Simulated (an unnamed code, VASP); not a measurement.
# ZrS2 in two plane-wave programs, part 2 of 2

One calculation is typed for both programs; each brings its own data sets and cutoff. How far apart do they land?

VASP 6.6.1 and the unnamed code.

So far. Step 2 (VASP: band structure, PBE): The run ends at a pressure of 2.58 GPa, with forces up to 0.0068 eV/Å.

## 6. VASP: single point, PBE

Level of this step: PBE; plane waves and PAW (Zr_sv_GW, S_GW) (VASP).

With cell and atoms fixed, the geometry can't cause a difference; cores, projectors, grids and the points listed under the comparison can. The cell compared in this pair holds 62.75 Å³, against 66.76 Å³ for the pair before.

File INCAR:

```
SYSTEM = ZrS2
PREC = Accurate
ENCUT = 370
EDIFF = 1E-08
NELM = 100
ISMEAR = 0
SIGMA = 0.01
LREAL = .FALSE.
ALGO = Normal
GGA = PE
NBANDS = 18
LASPH = .TRUE.
LORBIT = 11
LWAVE = .TRUE.
LCHARG = .FALSE.
KPAR = 8
```

File POSCAR:

```
ZrS2
1.0
    3.5558966348      0.0000000000      0.0000000000
   -1.7779483174      3.0794968189      0.0000000000
    0.0000000000      0.0000000000      5.7305787360
Zr S
1 2
Direct
    0.0000000000      0.0000000000      0.0000000000
    0.6666666667      0.3333333333      0.7494213467
    0.3333333333      0.6666666667      0.2505786533
```

File KPOINTS:

```
Automatic mesh
0
Gamma
6 6 4
0 0 0
```

Potentials, in the order of the species: Zr_sv_GW and S_GW (PBE family, release 64).

Command:

```sh
> mpirun -np 8 vasp_std
```

Numbers of over 12 decimals in the logs are rounded to 6 here.

The log of the run:

```text
[banner, memory and clock lines left out]
running    8 mpi-ranks, on    1 nodes
[...]
[... a notice as in an earlier step ...]

 LDA part: xc-table for (Slater+PW92), standard interpolation
 POSCAR, INCAR and KPOINTS ok, starting setup
[...]
entering main loop
       N       E                     dE             d eps       ncg     rms          rms(c)
DAV:   1     0.142043159388E+03    0.14204E+03   -0.98675E+03   864   0.951E+02
DAV:   2    -0.139987633298E+02   -0.15604E+03   -0.15298E+03  1268   0.283E+02
DAV:   3    -0.257484420360E+02   -0.11750E+02   -0.11715E+02  1230   0.772E+01
DAV:   4    -0.260772861705E+02   -0.32884E+00   -0.32871E+00  1432   0.143E+01
[...]
DAV:  15    -0.229615834720E+02   -0.51041E-07   -0.27284E-07  1170   0.374E-03    0.339E-04
DAV:  16    -0.229615834903E+02   -0.18295E-07   -0.23507E-08  1002   0.112E-03    0.672E-05
DAV:  17    -0.229615834816E+02    0.86909E-08   -0.23922E-09   606   0.414E-04
   1 F= -.22961583E+02 E0= -.22961583E+02  d E =-.196567E-42
 writing wavefunctions
```

Hardware: 8 MPI ranks of AMD EPYC 7R43 (Zen 3), shared host.

Parts of OUTCAR (step 6):

```text
  Total        4.0935275      4.0935275      3.2831423      0.0000000      0.0000000     -0.0000000
  in kB      104.5155543    104.5155543     83.8248756      0.0000000      0.0000000     -0.0000000
  external PRESSURE =      97.6186614 kB  Pullay stress =       0.0000000 kB

 POSITION                                       TOTAL-FORCE (eV/Angst)
 -----------------------------------------------------------------------------------
      0.00000      0.00000      0.00000        -0.000000      0.000000      0.000000
      1.77795      1.02650      4.29462        -0.000000      0.000000     -0.781121
     -0.00000      2.05300      1.43596         0.000000     -0.000000      0.781121
 -----------------------------------------------------------------------------------
    total drift:                                0.000000     -0.000000     -0.000000

  FREE ENERGIE OF THE ION-ELECTRON SYSTEM (eV)
  ---------------------------------------------------
  free  energy   TOTEN  =       -22.9615834816 eV

  energy  without entropy=      -22.9615834816  energy(sigma->0) =      -22.96158348

[... 1 part as in an earlier step ...]

[... 2 further parts left out ...]
[key lines of the parts left out:]
E-fermi :   5.6353
```

The run ends at a pressure of 9.76 GPa, with forces up to 0.78 eV/Å.

## 7. The unnamed code: single point, PBE

The same cell, functional, mesh and smearing now go to the unnamed code, which takes its cutoff from its data sets.

File input.yaml:

```yaml
crystal:
  lattice:
    - [3.5558966348, 0.0, 0.0]
    - [-1.7779483174, 3.0794968189, 0.0]
    - [0.0, 0.0, 5.730578736]
  atoms:
    - { symbol: Zr, position: [0.0, 0.0, 0.0] }
    - { symbol: S, position: [0.6666666667, 0.3333333333, 0.7494213467] }
    - { symbol: S, position: [0.3333333333, 0.6666666667, 0.2505786533] }
hamiltonian:
  xc: pbe
  pseudopotentials: { kind: paw }
kpoints:
  mp_grid: { grid: [6, 6, 4] }
scf:
  occupations: { method: gaussian, width: 0.01 }
  n_extra_bands: 4
output:
  forces: true
  stress: true
  eigenvalues: true
```

Command:

```sh
> dft run input.yaml --threads 2 --pin off --max-ram 4608MiB --backend cpu --events-out ev --progress --plain --runs-dir out
```

The log of the run:

```text
[...]
Crystal: 3 atoms, lattice volume = 62.752 Å³
Basis set: ecut = 420 eV, 1237 PW (Γ), exchange–correlation on 48×48×80 points (8 copies of the dense FFT grid, shifted against one another)
Bands: 16, of which v1, the nominal top of the filled ones, is band 12 counted from 1 (11 counted from 0)
Symmetry: 12 space group operations
[...]
k-points: 24 of 144
[...]
P = ⅓ Tr σ = 9.7817 GPa (97.817 kbar)
--- Band table (eV; the first three rows and the last of 24) ---
  k-point 0: bands = [... 8 lower, 5.1949, 8.1273, 8.1273, 8.2026, 9.7596, 9.7596, 10.4828, 13.2607]
  k-point 1: bands = [... 8 lower, 5.2190, 7.2064, 8.0362, 8.0362, 9.7358, 9.7358, 10.8552, 13.5054]
  k-point 2: bands = [... 8 lower, 5.2440, 6.0685, 7.9481, 7.9481, 9.7114, 9.7114, 11.0355, 13.7739]
  k-point 23: bands = [... 8 lower, 4.9334, 5.9471, 6.1952, 6.1952, 10.6584, 11.1198, 11.1198, 14.1789]
[key lines of the parts left out:]
SCF converged after 7 iterations
Free energy (F): -5992.437479 eV
Fermi energy:    8.554869 eV
```

Wall time 0.97 s (2 threads of Arm Neoverse V1, shared host); peak memory 0.32 GiB; 1.8 s of CPU time.

The run ends at a pressure of 9.78 GPa, with forces up to 0.77 eV/Å.

## 8. Side by side

The two programs side by side:

| quantity | unnamed code | VASP | difference |
| --- | --- | --- | --- |
| gap on the k mesh (eV) | 0.705 | 0.707 | -0.002 |

Forces (eV/Å; atoms numbered as in POSCAR):

| atom | unnamed code x, y, z | VASP x, y, z |
| --- | --- | --- |
| Zr1 | 0.000, 0.000, 0.000 | 0.000, 0.000, 0.000 |
| S2 | 0.000, 0.000, -0.771 | 0.000, 0.000, -0.781 |
| S3 | 0.000, 0.000, 0.771 | 0.000, 0.000, 0.781 |

The forces differ by 4.6 meV/Å r.m.s., which is 1.3 % of the r.m.s. force of 0.37 eV/Å (both taken over all components).

## 9. Further runs

An all-electron run, which needs no data sets, serves as referee.

| run | r.m.s. force difference (% of the r.m.s. force) |
| --- | --- |
| as above | 1.3 |
| unnamed code's all-electron LAPW method | 0.99 |

The further unnamed-code run took 8.5 s on 2 threads of Arm Neoverse V1, shared host.

## 10. Summary of results

```yaml
difference_in_gap_over_the_path_points_band_structure_pbe: -0.0018 eV
r_m_s_force_difference_single_point_pbe: 1.3 % of the r.m.s. force
```

In words: The r.m.s. force difference is 1.3 % of the r.m.s. force (single point, PBE), within the 3 % picked in this series as the mark of a large difference. For band structure, PBE: with the unnamed code's all-electron LAPW method the difference in gap over the path points shrinks in size, from -0.0018 to -8.0e-4 eV. The all-electron run, which needs no data set, lies 8.0e-4 eV from VASP and 0.0010 eV from the unnamed code's PAW result, so it sides with VASP. For single point, PBE: no further run halves the r.m.s. force difference; only the unnamed code's side was varied. The all-electron run, which needs no data set, lies 0.99 % of the r.m.s. force from VASP, against 1.3 for the unnamed code's PAW result. How closely two codes agree says nothing of how well the functional describes the real material.

[Lines on the potential files, build, host, timing and source positions are cut from VASP's logs without a mark.]

[Logs are printed without paths, hosts, clocks, repeated set-up lines and the standing remarks that a program may print on its own settings, such as how far it seeks lower states.]

[Hosts, paths, dates, database ids (printed as entryN), source tags and the programs' standing remarks are cut or masked in the printed files.]
